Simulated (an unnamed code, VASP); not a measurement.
# BaS: VASP beside the unnamed code, part 2 of 2

Aim: how closely do two programs agree when they are given the same cell, functional and k mesh? The cell is taken from a series of VASP runs on this material, whose earlier steps may have relaxed, scaled or displaced it; both programs get it as it stands.

VASP 6.6.1 and the unnamed code.

So far. Step 3 (unnamed code: single point, PBE): The run ends at a pressure of 0.83 GPa. Step 6 (unnamed code: single point, PBE, spin-orbit coupling): The run ends at a pressure of 0.82 GPa.

## 7. VASP: single point, PBE, spin-orbit coupling

Level of this step: PBE, spin-orbit coupling; plane waves and PAW (Ba_sv, S) (VASP).

The same cell, functional, mesh and smearing now go to VASP, with its own data sets and cutoff.

File INCAR:

```
SYSTEM = BaS
PREC = Accurate
ENCUT = 400
EDIFF = 1E-08
NELM = 100
ISMEAR = 0
SIGMA = 0.02
LREAL = .FALSE.
ALGO = Normal
GGA = PE
LNONCOLLINEAR = .TRUE.
MAGMOM = 0 0 0 0 0 0
NBANDS = 28
GGA_COMPAT = .FALSE.
LASPH = .TRUE.
LSORBIT = .TRUE.
LORBIT = 11
LWAVE = .FALSE.
LCHARG = .FALSE.
KPAR = 4
```

File POSCAR:

```
BaS
1.0
    0.0000000000      3.1937500000      3.1937500000
    3.1937500000      0.0000000000      3.1937500000
    3.1937500000      3.1937500000      0.0000000000
Ba S
1 1
Direct
    0.0000000000      0.0000000000      0.0000000000
    0.5000000000      0.5000000000      0.5000000000
```

File KPOINTS:

```
Automatic mesh
0
Gamma
8 8 8
0 0 0
```

File KPOINTS_OPT:

```
points round the band edges
26
Reciprocal
  0.0000000000   0.0000000000   0.0000000000 1
  0.5000000000   0.5000000000   0.0000000000 1
 -0.0000000000  -0.0040664088  -0.0040664088 1
  0.0000000000   0.0040664088   0.0040664088 1
 -0.0040664088   0.0000000000  -0.0040664088 1
  0.0040664088   0.0000000000   0.0040664088 1
 -0.0040664088  -0.0040664088   0.0000000000 1
  0.0040664088   0.0040664088   0.0000000000 1
 -0.0000000000  -0.0152490330  -0.0152490330 1
  0.0000000000   0.0152490330   0.0152490330 1
 -0.0152490330   0.0000000000  -0.0152490330 1
  0.0152490330   0.0000000000   0.0152490330 1
 -0.0152490330  -0.0152490330   0.0000000000 1
  0.0152490330   0.0152490330   0.0000000000 1
  0.5000000000   0.4959335912  -0.0040664088 1
  0.5000000000   0.5040664088   0.0040664088 1
  0.4959335912   0.5000000000  -0.0040664088 1
  0.5040664088   0.5000000000   0.0040664088 1
  0.4959335912   0.4959335912   0.0000000000 1
  0.5040664088   0.5040664088   0.0000000000 1
  0.5000000000   0.4847509670  -0.0152490330 1
  0.5000000000   0.5152490330   0.0152490330 1
  0.4847509670   0.5000000000  -0.0152490330 1
  0.5152490330   0.5000000000   0.0152490330 1
  0.4847509670   0.4847509670   0.0000000000 1
  0.5152490330   0.5152490330   0.0000000000 1
```

PAW data sets: Ba_sv and S (PBE family, release 64).

The run is started by

```sh
> mpirun -np 4 vasp_ncl
```

Numbers of over 12 decimals in the logs are rounded to 6 here.

Log:

```text
[... set-up lines as in an earlier step ...]
 entering main loop
       N       E                     dE             d eps       ncg     rms          rms(c)
DAV:   1     0.825103094232E+02    0.82510E+02   -0.57857E+03  1624   0.804E+02
DAV:   2    -0.516558403743E+01   -0.87676E+02   -0.81402E+02  2176   0.178E+02
DAV:   3    -0.107172354672E+02   -0.55517E+01   -0.55060E+01  2264   0.450E+01
DAV:   4    -0.108601086751E+02   -0.14287E+00   -0.14271E+00  2340   0.659E+00
[...]
DAV:  17    -0.103793039336E+02   -0.16563E-07   -0.37123E-09   980   0.370E-04    0.404E-04
DAV:  18    -0.103793039466E+02   -0.13051E-07   -0.88031E-10   964   0.182E-04    0.101E-04
DAV:  19    -0.103793039440E+02    0.26093E-08   -0.23143E-10   928   0.933E-05
   1 F= -.10379304E+02 E0= -.10379304E+02  d E =-.265787E-40  mag=     0.0000    -0.0000    -0.0000
 Start KPOINTS_OPT (optional k-point list driver)
k-point batch [1-26\26]
       N       E                     dE             ncg
DAV:   1    -0.585196043437E+03   -0.61900E+04     1456
DAV:   2    -0.288734776299E+04   -0.23022E+04     1888
DAV:   3    -0.304585858601E+04   -0.15851E+03     1964
DAV:   4    -0.304994103767E+04   -0.40825E+01     1964
[...]
DAV:   8    -0.304999824536E+04   -0.21486E-05     1772
DAV:   9    -0.304999824545E+04   -0.88941E-07     1248
DAV:  10    -0.304999824546E+04   -0.47953E-08     1232
```

OUTCAR, selected parts (step 7):

```text
  Total        0.5756798      0.5756798      0.5756798     -0.0000000      0.0000000      0.0000000
  in kB       14.1565967     14.1565967     14.1565967     -0.0000000      0.0000000      0.0000000
  external PRESSURE =      14.1565967 kB  Pullay stress =       0.0000000 kB

 POSITION                                       TOTAL-FORCE (eV/Angst)
 -----------------------------------------------------------------------------------
      0.00000      0.00000      0.00000        -0.000000     -0.000000     -0.000000
      3.19375      3.19375      3.19375         0.000000      0.000000      0.000000
 -----------------------------------------------------------------------------------
    total drift:                                0.000000      0.000000      0.000000

  FREE ENERGIE OF THE ION-ELECTRON SYSTEM (eV)
  ---------------------------------------------------
  free  energy   TOTEN  =       -10.3793039440 eV

  energy  without entropy=      -10.3793039440  energy(sigma->0) =      -10.37930394

 magnetization (x)
# of ion       s       p       d       tot
------------------------------------------
    1        0.000   0.000  -0.000  -0.000
    2       -0.000   0.000   0.000  -0.000
--------------------------------------------------
tot         -0.000   0.000  -0.000  -0.000

 magnetization (y)
# of ion       s       p       d       tot
------------------------------------------
    1        0.000   0.000  -0.000  -0.000
    2       -0.000   0.000   0.000   0.000
--------------------------------------------------
tot         -0.000   0.000  -0.000   0.000

 magnetization (z)
# of ion       s       p       d       tot
------------------------------------------
    1       -0.000   0.000   0.000  -0.000
    2       -0.000   0.000   0.000  -0.000
--------------------------------------------------
tot         -0.000   0.000   0.000  -0.000

[... 1 part as in an earlier step ...]

[... 2 further parts left out ...]
[key lines of the parts left out:]
E-fermi :   1.6846
```

The run ends at a pressure of 1.42 GPa.

## 8. Differences

What differs besides the data sets and the points named for the pairs above, as far as they apply: spin-orbit coupling enters by fully relativistic files in the unnamed code and inside the spheres in VASP. Total energies have different zeros and are not compared.

Compared:

```
              quantity  unnamed  VASP  difference
        pressure (GPa)    0.82   1.42       -0.59
gap on the k mesh (eV)   2.161  2.056      +0.105
```

A gap on the mesh is an upper bound, since the band edges may lie between its points.

## 9. Further runs

Further runs change the set-up of one program: the unnamed code's method, potentials or start, or VASP's data sets, cutoff or form of LDA. The table gives the unnamed code less VASP for each quantity, since a change that brings one quantity closer may part another.

```
                                       run  pressure (GPa)  gap on the k mesh (eV)
                                  as above           -0.59                    0.11
        unnamed's all-electron LAPW method           -0.59                    0.11
  unnamed's larger PAW set (cutoff 580 eV)           -0.59                    0.11
norm-conserving potentials (cutoff 770 eV)           -0.63                    0.11
```

Wall times of the further runs, in the table's order: the unnamed code 53 s, the unnamed code 12 s and the unnamed code 14 s, on 2 threads of Arm Neoverse N1, shared host.

## 10. VASP: band structure, PBE

Levels along a path test the potential and the projectors away from the mesh points. The cell compared in this pair holds 64.18 Å³, against 65.15 Å³ for the pair before.

File INCAR:

```
SYSTEM = BaS
PREC = Accurate
ENCUT = 400
EDIFF = 1E-06
NELM = 100
ISMEAR = 0
SIGMA = 0.02
LREAL = .FALSE.
ALGO = Normal
GGA = PE
NBANDS = 20
LORBIT = 11
LWAVE = .FALSE.
LCHARG = .FALSE.
KPAR = 4
ISIF = 2
```

File POSCAR:

```
BaS
1.0
    0.0000000000      3.1777812500      3.1777812500
    3.1777812500      0.0000000000      3.1777812500
    3.1777812500      3.1777812500      0.0000000000
Ba S
1 1
Direct
    0.0000000000      0.0000000000      0.0000000000
    0.5000000000      0.5000000000      0.5000000000
```

KPOINTS is that of step 7.

File KPOINTS_OPT:

```
Line mode
16
Line-mode
Reciprocal
  0.00000000   0.00000000   0.00000000 GAMMA
  0.50000000   0.00000000   0.50000000 X

  0.50000000   0.00000000   0.50000000 X
  0.50000000   0.25000000   0.75000000 W

  0.50000000   0.25000000   0.75000000 W
  0.37500000   0.37500000   0.75000000 K

  0.37500000   0.37500000   0.75000000 K
  0.00000000   0.00000000   0.00000000 GAMMA

  0.00000000   0.00000000   0.00000000 GAMMA
  0.50000000   0.50000000   0.50000000 L

  0.50000000   0.50000000   0.50000000 L
  0.62500000   0.25000000   0.62500000 U

  0.62500000   0.25000000   0.62500000 U
  0.50000000   0.25000000   0.75000000 W

  0.50000000   0.25000000   0.75000000 W
  0.50000000   0.50000000   0.50000000 L

  0.50000000   0.50000000   0.50000000 L
  0.37500000   0.37500000   0.75000000 K

  0.62500000   0.25000000   0.62500000 U
  0.50000000   0.00000000   0.50000000 X
```

The run is started by

```sh
> mpirun -np 4 vasp_std
```

Log:

```text
[... set-up lines as in an earlier step ...]
 entering main loop
       N       E                     dE             d eps       ncg     rms          rms(c)
DAV:   1     0.677589334722E+02    0.67759E+02   -0.56236E+03  1160   0.562E+02
DAV:   2    -0.668763495183E+01   -0.74447E+02   -0.67936E+02  1512   0.131E+02
DAV:   3    -0.105755907299E+02   -0.38880E+01   -0.38562E+01  1508   0.284E+01
DAV:   4    -0.106479280272E+02   -0.72337E-01   -0.72309E-01  1468   0.389E+00
[...]
DAV:  11    -0.101728926012E+02   -0.67399E-05   -0.43712E-05  1448   0.347E-02    0.100E-02
DAV:  12    -0.101728948577E+02   -0.22566E-05   -0.42697E-06  1320   0.996E-03    0.623E-03
DAV:  13    -0.101728951200E+02   -0.26230E-06   -0.14480E-06  1260   0.573E-03
   1 F= -.10172895E+02 E0= -.10172895E+02  d E =-.160770E-20
 Start KPOINTS_OPT (optional k-point list driver)
k-point batch [1-29\160]
       N       E                     dE             ncg
DAV:   1    -0.132357796583E+04   -0.11020E+05     1160
DAV:   2    -0.332080219136E+04   -0.19972E+04     1472
DAV:   3    -0.342045862183E+04   -0.99656E+02     1548
DAV:   4    -0.342187808029E+04   -0.14195E+01     1436
DAV:   5    -0.342191080439E+04   -0.32724E-01     1468
DAV:   6    -0.342191175395E+04   -0.94957E-03     1428
DAV:   7    -0.342191178467E+04   -0.30715E-04     1420
DAV:   8    -0.342191178566E+04   -0.98838E-06     1048
[...]
k-point batch [146-160\160]
       N       E                     dE             ncg
DAV:   1     0.545181615963E+04   -0.73753E+04      600
DAV:   2     0.444346705183E+04   -0.10083E+04      764
DAV:   3     0.439348582294E+04   -0.49981E+02      788
DAV:   4     0.439272402597E+04   -0.76180E+00      744
DAV:   5     0.439270501690E+04   -0.19009E-01      744
DAV:   6     0.439270446366E+04   -0.55323E-03      780
DAV:   7     0.439270444572E+04   -0.17945E-04      752
DAV:   8     0.439270444512E+04   -0.59567E-06      520
```

Parts of OUTCAR (step 10):

```text
  Total        0.8701041      0.8701041      0.8701041     -0.0000000     -0.0000000      0.0000000
  in kB       21.7209985     21.7209985     21.7209985     -0.0000000     -0.0000000      0.0000000
  external PRESSURE =      21.7209985 kB  Pullay stress =       0.0000000 kB

 POSITION                                       TOTAL-FORCE (eV/Angst)
 -----------------------------------------------------------------------------------
      0.00000      0.00000      0.00000         0.000000      0.000000      0.000000
      3.17778      3.17778      3.17778        -0.000000     -0.000000     -0.000000
 -----------------------------------------------------------------------------------
    total drift:                               -0.000000      0.000000      0.000000

  FREE ENERGIE OF THE ION-ELECTRON SYSTEM (eV)
  ---------------------------------------------------
  free  energy   TOTEN  =       -10.1728951200 eV

  energy  without entropy=      -10.1728951200  energy(sigma->0) =      -10.17289512

[... 3 further parts left out ...]
[key lines of the parts left out:]
E-fermi :   1.6566
```

The run ends at a pressure of 2.17 GPa.

## 11. The unnamed code: band structure, PBE

The same cell, functional, mesh and smearing now go to the unnamed code, which takes its cutoff from its data sets.

The cell is taken from a series of VASP runs on this material, whose earlier steps may have relaxed, scaled or displaced it; both programs get it as it stands.

File input.yaml:

```yaml
crystal:
  lattice:
    - [0.0, 3.17778125, 3.17778125]
    - [3.17778125, 0.0, 3.17778125]
    - [3.17778125, 3.17778125, 0.0]
  atoms:
    - { symbol: Ba, position: [0.0, 0.0, 0.0] }
    - { symbol: S, position: [0.5, 0.5, 0.5] }
hamiltonian:
  xc: pbe
  pseudopotentials: { kind: paw }
kpoints:
  mp_grid: { grid: [8, 8, 8] }
  band_path:
    path:
      - [0.0, 0.0, 0.0]
      - [0.16667, 0.0, 0.16667]
      - [0.33333, 0.0, 0.33333]
      - [0.5, 0.0, 0.5]
      - [0.5, 0.08333, 0.58333]
      - [0.5, 0.18333, 0.68333]
      - [0.5, 0.25, 0.75]
      - [0.45, 0.3, 0.75]
      - [0.40833, 0.34167, 0.75]
      - [0.35, 0.35, 0.7]
      - [0.225, 0.225, 0.45]
      - [0.075, 0.075, 0.15]
      - [0.03333, 0.03333, 0.03333]
      - [0.23333, 0.23333, 0.23333]
      - [0.4, 0.4, 0.4]
      - [0.51667, 0.46667, 0.51667]
      - [0.55833, 0.38333, 0.55833]
      - [0.60833, 0.28333, 0.60833]
      - [0.60833, 0.25, 0.64167]
      - [0.55833, 0.25, 0.69167]
      - [0.51667, 0.25, 0.73333]
      - [0.5, 0.3, 0.7]
      - [0.5, 0.38333, 0.61667]
      - [0.5, 0.48333, 0.51667]
      - [0.475, 0.475, 0.55]
      - [0.425, 0.425, 0.65]
      - [0.38333, 0.38333, 0.73333]
      - [0.59167, 0.18333, 0.59167]
      - [0.55, 0.1, 0.55]
      - [0.5, 0.0, 0.5]
    npoints: 1
scf:
  occupations: { method: gaussian, width: 0.02 }
  n_extra_bands: 7
output:
  forces: true
  stress: true
  eigenvalues: true
```

The run is started by

```sh
> dft run input.yaml --threads 2 --pin off --max-ram 4608MiB --backend cpu --events-out ev --progress --plain --runs-dir out
```

Log:

```text
[...]
Crystal: 2 atoms, lattice volume = 64.180 Å³
Basis set: ecut = 420 eV, 1243 PW (Γ), exchange–correlation on 64×64×64 points (8 copies of the dense FFT grid, shifted against one another)
Bands: 15, of which v1, the nominal top of the filled ones, is band 8 counted from 1 (7 counted from 0)
Symmetry: 48 space group operations
[...]
k-points: 29 of 512
[...]
k-point 0: bands = [... 4 lower, -4.3766, 5.9331, 5.9331, 5.9331, 9.7001, 9.9040, 9.9040, 9.9040, ... 3 higher]
  k-point 1: bands = [... 4 lower, -4.0163, 5.5409, 5.7352, 5.7352, 9.8823, 10.1279, 10.1279, 10.2916, ... 3 higher]
  k-point 2: bands = [... 4 lower, -3.5295, 4.8221, 5.3384, 5.3384, 10.0707, 10.7588, 10.7588, 11.4939, ... 3 higher]
  k-point 28: bands = [... 4 lower, -3.6883, 4.8537, 5.5213, 5.5213, 10.2432, 10.2432, 12.3780, 12.9219, ... 3 higher]
[key lines of the parts left out:]
SCF converged after 6 iterations
Free energy (F): -6855.853749 eV
Fermi energy:    7.024665 eV
P = ⅓ Tr σ = 1.5405 GPa (15.405 kbar)
```

Run time: 2.8 s. Hardware: 2 threads of Arm Neoverse N1, shared host; peak memory 0.29 GiB; 5 s of CPU time.

## 12. Differences

Both answers:

```
                     quantity  unnamed  VASP  difference
               pressure (GPa)    1.54   2.17       -0.63
gap over the path points (eV)   2.183  2.081      +0.103
```

Levels at points of the path, from each program's valence-band top (eV; 3 filled, then empty):

```
k (reciprocal lattice)                           unnamed                              VASP
     0.000 0.000 0.000     0.00 0.00 0.00 3.77 3.97 3.97     0.00 0.00 0.00 3.67 3.87 3.87
     0.167 0.000 0.167  -0.98 -0.10 -0.10 3.33 4.41 4.86  -1.03 -0.12 -0.12 3.24 4.32 4.81
     0.333 0.000 0.333  -1.06 -0.13 -0.13 2.50 5.38 5.70  -1.14 -0.17 -0.17 2.40 5.32 5.62
     0.500 0.000 0.500  -0.42 -0.10 -0.10 2.18 6.07 6.21  -0.51 -0.13 -0.13 2.08 5.97 6.12
     0.500 0.083 0.583  -0.43 -0.37 -0.18 2.48 6.19 6.66  -0.51 -0.41 -0.22 2.39 6.10 6.58
     0.500 0.183 0.683  -0.93 -0.44 -0.34 3.44 5.29 6.37  -0.99 -0.52 -0.41 3.40 5.31 6.29
     0.500 0.250 0.750  -1.08 -0.41 -0.41 4.31 4.31 6.45  -1.14 -0.48 -0.48 4.30 4.30 6.37
     0.450 0.300 0.750  -1.03 -0.44 -0.44 3.71 5.05 6.52  -1.09 -0.51 -0.50 3.68 5.07 6.45
     0.408 0.342 0.750  -0.93 -0.52 -0.45 3.42 5.68 6.69  -1.00 -0.58 -0.53 3.37 5.71 6.62
     0.350 0.350 0.700  -1.09 -0.69 -0.45 3.77 5.62 6.51  -1.17 -0.75 -0.53 3.74 5.66 6.54
```

Among the levels compared at these points, filled levels agree within 85 meV and empty ones within 105 meV.

## 13. Other set-ups

Further runs change the set-up of one program: the unnamed code's method, potentials or start, or VASP's data sets, cutoff or form of LDA. The table gives the unnamed code less VASP for each quantity, since a change that brings one quantity closer may part another.

```
                              run  pressure (GPa)  gap over the path points (eV)
                         as above           -0.63                           0.10
The unnamed code's all-electron LAPW method           -0.63                           0.10
```

The further unnamed-code run took 9 s on 2 threads of Arm Neoverse N1, shared host.

## 14. Summary of results

```json
{
 "difference in gap on the k mesh (single point, PBE)": "0.099 eV",
 "difference in pressure (single point, PBE)": "-0.60 GPa",
 "difference in gap on the k mesh (single point, PBE, spin-orbit coupling)": "0.11 eV",
 "difference in pressure (single point, PBE, spin-orbit coupling)": "-0.59 GPa",
 "difference in gap over the path points (band structure, PBE)": "0.10 eV",
 "difference in pressure (band structure, PBE)": "-0.63 GPa"
}
```

In words: The difference in gap on the k mesh is 0.11 eV (single point, PBE, spin-orbit coupling), beyond the 0.08 eV picked in this series as the mark of a large difference. For single point, PBE, no further run moves any of the tabulated differences by more than a quarter of its size. For single point, PBE, spin-orbit coupling, no further run moves any of the tabulated differences by more than a quarter of its size. For band structure, PBE, no further run moves any of the tabulated differences by more than a quarter of its size. 2 further runs of this series are not shown here. How closely two codes agree says nothing of how well the functional describes the real material.

[Lines on the potential files, build, host, timing and source positions are cut from VASP's logs without a mark.]

[Logs are printed without paths, hosts, clocks, repeated set-up lines and the standing remarks that a program may print on its own settings, such as how far it seeks lower states.]

[Hosts, paths, dates, database ids (printed as entryN), source tags and the programs' standing remarks are cut or masked in the printed files.]
